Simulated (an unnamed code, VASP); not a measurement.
# Cross-check of ZrO2 (Cubic zirconia) between VASP and the unnamed code, part 2 of 2

One calculation is typed for both programs; each brings its own data sets. How far apart do they land? The cell is taken from a series of runs on this material, whose earlier steps may have relaxed, scaled, displaced or heated it; both programs get it as it stands.

VASP 6.6.1 and the unnamed code.

So far: The starting structure; VASP: relaxation of cell and atoms, PBEsol, pair 1; the unnamed code: relaxation of cell and atoms, PBEsol, pair 1; Comparison.

## 5. VASP: relaxation of cell and atoms, PBEsol, pair 2

Level of this step: PBEsol; plane waves and PAW (Zr_sv, O) (VASP).

The relaxed volume is the usual yardstick between codes: in a stiff, nearly cubic crystal its relative difference is about their pressure difference at one cell divided by the bulk modulus.

The input, INCAR:

```
SYSTEM = ZrO2
PREC = Accurate
ENCUT = 600
EDIFF = 1E-07
NELM = 120
ISMEAR = 0
SIGMA = 0.02
LREAL = .FALSE.
ALGO = Normal
GGA = PS
NBANDS = 18
LASPH = .TRUE.
LORBIT = 11
LWAVE = .FALSE.
LCHARG = .FALSE.
ISIF = 3
IBRION = 2
NSW = 80
EDIFFG = -0.005
GGA_COMPAT = .FALSE.
NELMIN = 4
EFERMI = MIDGAP
KPAR = 2
```

The input, POSCAR:

```
ZrO2
1.0
    0.0000000000      2.5350000000      2.5350000000
    2.5350000000      0.0000000000      2.5350000000
    2.5350000000      2.5350000000      0.0000000000
Zr O
1 2
Direct
    0.0000000000      0.0000000000      0.0000000000
    0.2500000000      0.2500000000      0.2500000000
    0.7500000000      0.7500000000      0.7500000000
```

The input, KPOINTS:

```
Automatic mesh
0
Gamma
6 6 6
0 0 0
```

PAW data sets: Zr_sv and O (PBE family, release 64).

On the command line:

```
$ mpirun -np 2 vasp_std
```

Numbers of over 12 decimals in the logs are rounded to 6 here.

The log of the run:

```text
[banner, memory and clock lines left out]
running    2 mpi-ranks, on    1 nodes
[...]
[... a notice as in an earlier step ...]

 LDA part: xc-table for (Slater+PW92), standard interpolation
 POSCAR, INCAR and KPOINTS ok, starting setup
[...]
entering main loop
       N       E                     dE             d eps       ncg     rms          rms(c)
DAV:   1     0.197267833912E+03    0.19727E+03   -0.15664E+04   576   0.154E+03
DAV:   2    -0.263183268893E+02   -0.22359E+03   -0.21885E+03   730   0.372E+02
DAV:   3    -0.354033200905E+02   -0.90850E+01   -0.90497E+01   752   0.727E+01
DAV:   4    -0.357546172107E+02   -0.35130E+00   -0.35107E+00   808   0.108E+01
[...]
DAV:  13    -0.299293991146E+02   -0.81312E-06   -0.74123E-06   740   0.236E-02    0.658E-03
DAV:  14    -0.299293990051E+02    0.10950E-06   -0.18135E-06   660   0.104E-02    0.249E-03
DAV:  15    -0.299293989831E+02    0.22087E-07   -0.13323E-07   406   0.278E-03
   1 F= -.29929399E+02 E0= -.29929399E+02  d E =-.299294E+02
[...]
DAV:   8    -0.299291983220E+02   -0.63419E-06   -0.15799E-07   338   0.432E-03    0.944E-04
DAV:   9    -0.299291982795E+02    0.42578E-07   -0.13279E-08   294   0.120E-03
   2 F= -.29929198E+02 E0= -.29929198E+02  d E =0.200704E-03
 trial-energy change:    0.000201  1 .order    0.000203   -0.000817    0.001224
 step:   0.4022(harm=  0.4004)  dis= 0.00000  next Energy=   -29.929563 (dE=-0.165E-03)
[...]
N       E                     dE             d eps       ncg     rms          rms(c)
DAV:   1    -0.299316132893E+02   -0.24150E-02   -0.65776E-02   626   0.247E+00    0.528E-01
DAV:   2    -0.299299031361E+02    0.17102E-02   -0.57699E-03   674   0.624E-01    0.203E-01
DAV:   3    -0.299295415063E+02    0.36163E-03   -0.12904E-03   778   0.293E-01    0.406E-02
DAV:   4    -0.299295426622E+02   -0.11559E-05   -0.15226E-04   860   0.844E-02    0.399E-02
DAV:   5    -0.299295566719E+02   -0.14010E-04   -0.12217E-05   920   0.208E-02    0.205E-02
DAV:   6    -0.299295633575E+02   -0.66855E-05   -0.18389E-05   928   0.232E-02    0.233E-03
DAV:   7    -0.299295634096E+02   -0.52115E-07   -0.20064E-07   564   0.331E-03
   3 F= -.29929563E+02 E0= -.29929563E+02  d E =-.164427E-03
[...]
reached required accuracy - stopping structural energy minimisation
```

Parts of OUTCAR (step 5):

```text
  Total        0.0016060      0.0016060      0.0016060     -0.0000000      0.0000000      0.0000000
  in kB        0.0791741      0.0791741      0.0791741     -0.0000000      0.0000000      0.0000000
  external PRESSURE =       0.0791741 kB  Pullay stress =       0.0000000 kB

 POSITION                                       TOTAL-FORCE (eV/Angst)
 -----------------------------------------------------------------------------------
      0.00000      0.00000      0.00000        -0.000000     -0.000000     -0.000000
      1.26643      1.26643      1.26643        -0.000000     -0.000000     -0.000000
      3.79930      3.79930      3.79930         0.000000      0.000000      0.000000
 -----------------------------------------------------------------------------------
    total drift:                                0.000000     -0.000000      0.000000

  FREE ENERGIE OF THE ION-ELECTRON SYSTEM (eV)
  ---------------------------------------------------
  free  energy   TOTEN  =       -29.9295634096 eV

  energy  without entropy=      -29.9295634096  energy(sigma->0) =      -29.92956341

[... 2 parts as in an earlier step ...]

[... 2 further parts left out ...]
[key lines of the parts left out:]
E-fermi :   8.9102
```

## 6. The unnamed code: relaxation of cell and atoms, PBEsol, pair 2

The same cell, functional, mesh and smearing now go to the unnamed code.

The cell is taken from a series of runs on this material, whose earlier steps may have relaxed, scaled, displaced or heated it; both programs get it as it stands.

The input, input.yaml:

```yaml
crystal:
  lattice:
    - [0.0, 2.535, 2.535]
    - [2.535, 0.0, 2.535]
    - [2.535, 2.535, 0.0]
  atoms:
    - { symbol: Zr, position: [0.0, 0.0, 0.0] }
    - { symbol: O, position: [0.25, 0.25, 0.25] }
    - { symbol: O, position: [0.75, 0.75, 0.75] }
kpoints:
  mp_grid: { grid: [6, 6, 6] }
hamiltonian:
  xc: pbesol
  pseudopotentials: { kind: paw, paw: { folder: soft_1 }, xc_functional: pbe }
scf:
  occupations: { method: gaussian, width: 0.02 }
output:
  forces: true
  stress: true
  eigenvalues: true
  write_density: true
  write_potential: true
  elf: true
  volumetric_format: npy
basis:
  ecutwfc: 600.0
relax:
  adjacent_minimum: "off"
  f_tol: 0.005
  max_steps: 80
  cell: { stress_tol: 0.05 }
```

On the command line:

```
$ dft run input.yaml --threads 8 --pin off --max-ram 16384MiB --backend cpu --events-out ev --progress --plain --runs-dir out
```

The log of the run:

```text
[...]
Crystal: 3 atoms, lattice volume = 32.581 Å³
Basis set: ecut = 600 eV, 1067 PW (Γ), exchange–correlation on 60×60×60 points (8 copies of the dense FFT grid, shifted against one another)
Bands: 16, of which v1, the nominal top of the filled ones, is band 12 counted from 1 (11 counted from 0)
Symmetry: 48 space group operations
[...]
k-points: 16 of 216
[...]
k-point 15: bands = [... 8 lower, 9.3837, 10.2098, 10.7643, 12.0610, 16.4254, 16.9359, 18.3607, 19.0187]
--- Relaxed structure (3 steps of the walk, 3 accepted, 1 SCFs on fresh bases) ---
[...]
cell:  # Å, volume = 32.4692 Å³
    - [0, 2.532099, 2.532099]
    - [2.532099, 0, 2.532099]
    - [2.532099, 2.532099, 0]
  atoms:
    - { symbol: Zr, position: [0, 0, 0] }
    - { symbol: O, position: [0.250000, 0.250000, 0.250000] }
    - { symbol: O, position: [0.750000, 0.750000, 0.750000] }
[key lines of the parts left out:]
SCF converged after 5 iterations
Free energy (F): -5255.667174 eV
Fermi energy:    13.879422 eV
P = ⅓ Tr σ = -0.0006 GPa (-0.006 kbar)
```

It took 1.1 s on 8 threads of Arm Neoverse V1, shared host; peak memory 0.35 GiB.

## 7. Comparison

Both answers:

```
                                         quantity  unnamed  VASP  difference
                                      volume (Å³)   32.47  32.50     -0.09 %
edge a after relaxation, in the typed setting (Å)   3.581  3.582     -0.03 %
```

## 8. VASP: zone-centre phonons, PBEsol

Second derivatives magnify differences that forces hide, and they need a tight electronic threshold.

The input, INCAR:

```
SYSTEM = ZrO2
PREC = Accurate
ENCUT = 600
EDIFF = 1E-08
NELM = 120
ISMEAR = 0
SIGMA = 0.01
LREAL = .FALSE.
ALGO = Normal
GGA = PS
NBANDS = 18
LASPH = .TRUE.
LORBIT = 11
LWAVE = .FALSE.
LCHARG = .FALSE.
ISIF = 2
IBRION = 8
LEPSILON = .TRUE.
GGA_COMPAT = .FALSE.
EFERMI = MIDGAP
KPAR = 2
```

The input, POSCAR:

```
ZrO2
1.0
    0.0000000000      2.5320992537      2.5320992537
    2.5320992537      0.0000000000      2.5320992537
    2.5320992537      2.5320992537      0.0000000000
Zr O
1 2
Direct
    0.0000000000      0.0000000000      0.0000000000
    0.2500000000      0.2500000000      0.2500000000
    0.7500000000      0.7500000000      0.7500000000
```

KPOINTS is that of step 5.

On the command line:

```
$ mpirun -np 2 vasp_std
```

The log of the run:

```text
[... set-up lines as in an earlier step ...]
 entering main loop
       N       E                     dE             d eps       ncg     rms          rms(c)
DAV:   1     0.192421578231E+03    0.19242E+03   -0.15655E+04   576   0.153E+03
DAV:   2    -0.258158636902E+02   -0.21824E+03   -0.21327E+03   696   0.374E+02
DAV:   3    -0.354212070809E+02   -0.96053E+01   -0.95605E+01   800   0.737E+01
DAV:   4    -0.357483955640E+02   -0.32719E+00   -0.32690E+00   810   0.103E+01
DAV:   5    -0.357520547483E+02   -0.36592E-02   -0.36591E-02   708   0.117E+00    0.252E+01
DAV:   6    -0.300428071008E+02    0.57092E+01   -0.22936E+01   594   0.398E+01    0.942E+00
DAV:   7    -0.299762492301E+02    0.66558E-01   -0.12681E+00   798   0.805E+00    0.711E+00
[... 1 cycle as in an earlier step ...]
DAV:   9    -0.299285866906E+02    0.31609E-02   -0.25131E-02   728   0.114E+00    0.446E-01
DAV:  10    -0.299292142242E+02   -0.62753E-03   -0.45272E-03   614   0.690E-01    0.212E-01
DAV:  11    -0.299292038777E+02    0.10347E-04   -0.13199E-03   592   0.348E-01    0.161E-01
[...]
RMM:  24    -0.686650852560E+00   -0.71455E-07   -0.19780E-08  2053   0.660E-05    0.733E-05
 first order change of Fermi-energy  -0.11478E-04
 force on displaced ion       1 direction 1 :  -5.419   0.000   0.000
 Born effective charge ion    1 direction 1 :   5.746   0.000   0.000
 Linear response progress:
  Degree of freedom:   2/  2
       N       E                     dE             d eps       ncg     rms          rms(c)
RMM:   1    -0.375338553110E+00   -0.37534E+00    0.18058E-01  3688   0.354E+00
RMM:   2    -0.362875524440E+00    0.12463E-01   -0.10880E-02  3042   0.682E-01    0.202E-01
RMM:   3    -0.364402899243E+00   -0.15274E-02   -0.20410E-03  3252   0.242E-01    0.110E-01
RMM:   4    -0.366309604210E+00   -0.19067E-02   -0.86361E-04  3162   0.173E-01    0.234E-02
[...]
RMM:  15    -0.366464098349E+00   -0.32901E-07   -0.18266E-07  4142   0.617E-05    0.389E-06
RMM:  16    -0.366464119644E+00   -0.21295E-07   -0.89652E-08  4155   0.360E-05    0.108E-06
RMM:  17    -0.366464124903E+00   -0.52589E-08   -0.52928E-08  3920   0.209E-05    0.758E-07
 first order change of Fermi-energy   0.56973E-04
 force on displaced ion       2 direction 1 : -10.821   0.000   0.000
 Born effective charge ion    2 direction 1 :  -2.874   0.000   0.000
 Born effective charges drift removed
 Linear response finished
```

From OUTCAR (step 8):

```text
  Total        0.0477766      0.0477766      0.0477766     -0.0000000      0.0000000     -0.0000000
  in kB        2.3575090      2.3575090      2.3575090     -0.0000000      0.0000000     -0.0000000
  external PRESSURE =       2.3575090 kB  Pullay stress =       0.0000000 kB

 POSITION                                       TOTAL-FORCE (eV/Angst)
 -----------------------------------------------------------------------------------
      0.00000      0.00000      0.00000        -0.000000     -0.000000      0.000000
      1.26605      1.26605      1.26605        -0.000000     -0.000000     -0.000000
      3.79815      3.79815      3.79815         0.000000      0.000000      0.000000
 -----------------------------------------------------------------------------------
    total drift:                                0.000000     -0.000000      0.000000

 MACROSCOPIC STATIC DIELECTRIC TENSOR (including local field effects in DFT)
 ------------------------------------------------------
           5.848918    -0.000000    -0.000000
           0.000000     5.848918     0.000000
           0.000000     0.000000     5.848918
 ------------------------------------------------------

 MACROSCOPIC STATIC DIELECTRIC TENSOR IONIC CONTRIBUTION
 ------------------------------------------------------
          33.994781     0.000000     0.000000
           0.000000    33.994781     0.000000
           0.000000     0.000000    33.994781
 ------------------------------------------------------

[... 1 part as in an earlier step ...]

[... 1 further part left out ...]
```

## 9. The unnamed code: zone-centre phonons, PBEsol

The same cell, functional and mesh now go to the unnamed code.

The cell is taken from a series of runs on this material, whose earlier steps may have relaxed, scaled, displaced or heated it; both programs get it as it stands.

input.yaml, the sections that differ from step 6:

```yaml
crystal:
  lattice:
    - [0.0, 2.5320992537, 2.5320992537]
    - [2.5320992537, 0.0, 2.5320992537]
    - [2.5320992537, 2.5320992537, 0.0]
  atoms:
    - { symbol: Zr, position: [0.0, 0.0, 0.0] }
    - { symbol: O, position: [0.25, 0.25, 0.25] }
    - { symbol: O, position: [0.75, 0.75, 0.75] }
scf:
  occupations: { method: fixed }
output:
  eigenvalues: true
phonons:
  method: dfpt
  dielectric: true
  rigid_motions: translations
# kpoints, hamiltonian, basis: as in step 6
# relax: removed
```

On the command line:

```
$ dft run input.yaml --threads 8 --pin off --max-ram 16384MiB --backend cpu --events-out ev --progress --plain --runs-dir out
```

The log of the run:

```text
[...]
Crystal: 3 atoms, lattice volume = 32.469 Å³
Basis set: ecut = 600 eV, 1067 PW (Γ), exchange–correlation on 60×60×60 points (8 copies of the dense FFT grid, shifted against one another)
Bands: 16, of which v1, the nominal top of the filled ones, is band 12 counted from 1 (11 counted from 0)
Symmetry: 48 space group operations
k-points: 46 of 216 (irreducible under 4 space group operations, time reversal used)
[...]
optical modes at Γ + LO–TO along q̂ = [1.0000, 0.0000, 0.0000]:
      ω (cm⁻¹)  modes    IR ((D/Å)²/amu)
[...]
optical modes at Γ + LO–TO along q̂ = [0.0000, 1.0000, 0.0000]:
      ω (cm⁻¹)  modes    IR ((D/Å)²/amu)
[...]
648.93      1            32.1605
  optical modes at Γ + LO–TO along q̂ = [0.0000, 0.0000, 1.0000]:
      ω (cm⁻¹)  modes    IR ((D/Å)²/amu)
        244.36      2            64.3210
        565.74      3             0.0000
        648.93      1            32.1605
[key lines of the parts left out:]
SCF converged after 9 iterations
Free energy (F): -5255.667174 eV
Fermi energy:    12.213697 eV
```

It took 6.9 s on 8 threads of Arm Neoverse V1, shared host; peak memory 0.52 GiB.

## 10. Differences

What differs besides the data sets and the points named for the pairs above, as far as they apply: VASP's response is taken on the typed mesh, the unnamed code refines its own for the field response alone. Total energies have different zeros and are not compared.

The two programs side by side:

```
                                     quantity  unnamed  VASP  difference
                                        ε∞ xx    5.85   5.85     -0.06 %
                                        ε∞ yy    5.85   5.85     -0.06 %
                                        ε∞ zz    5.85   5.85     -0.06 %
Born charge of Zr1 (mean of the diagonal) (e)    5.75   5.75        0.00
 Born charge of O2 (mean of the diagonal) (e)   -2.87  -2.87        0.00
                   optical mode 1 to 3 (cm⁻¹)   244.4  249.1     -1.91 %
                   optical mode 4 to 6 (cm⁻¹)   565.7  567.4     -0.29 %
```

Modes are paired by rising frequency, not by their patterns, so a pair may set unlike modes beside each other; they are those without the splitting of longitudinal modes.

## 11. Outcome

```yaml
difference_in_volume_relaxation_of_cell_and_atoms_pbesol_pair_1: -0.092 %
difference_in_volume_relaxation_of_cell_and_atoms_pbesol_pair_2: -0.091 %
r_m_s_difference_of_the_optical_zone_centre_modes_each_program_s_sorted_by_frequency_zone_centre_phonons_pbesol: 3.6 cm⁻¹
difference_in_optical_mode_1_to_3_zone_centre_phonons_pbesol: -1.9 %
```

The difference in volume is -0.092 % (relaxation of cell and atoms, PBEsol, pair 1), within the 1.2 % picked in this series as the mark of a large difference, as far as the stopping tolerances let one tell. Among the rows given in per cent, the largest difference of the zone-centre phonons, PBEsol pair is in optical mode 1 to 3, -1.9 %. Such differences can come from data sets, numerical settings and the points named under the comparisons, not from the functional's error against experiment.

[Lines on the potential files, build, host, timing and source positions are cut from VASP's logs without a mark.]

[Logs are printed without paths, hosts, clocks, repeated set-up lines and the standing remarks that a program may print on its own settings, such as how far it seeks lower states.]

[Hosts, paths, dates, database ids (printed as entryN), source tags and the programs' standing remarks are cut or masked in the printed files.]

[VASP runs that did not converge can be left out without a line of their own.]
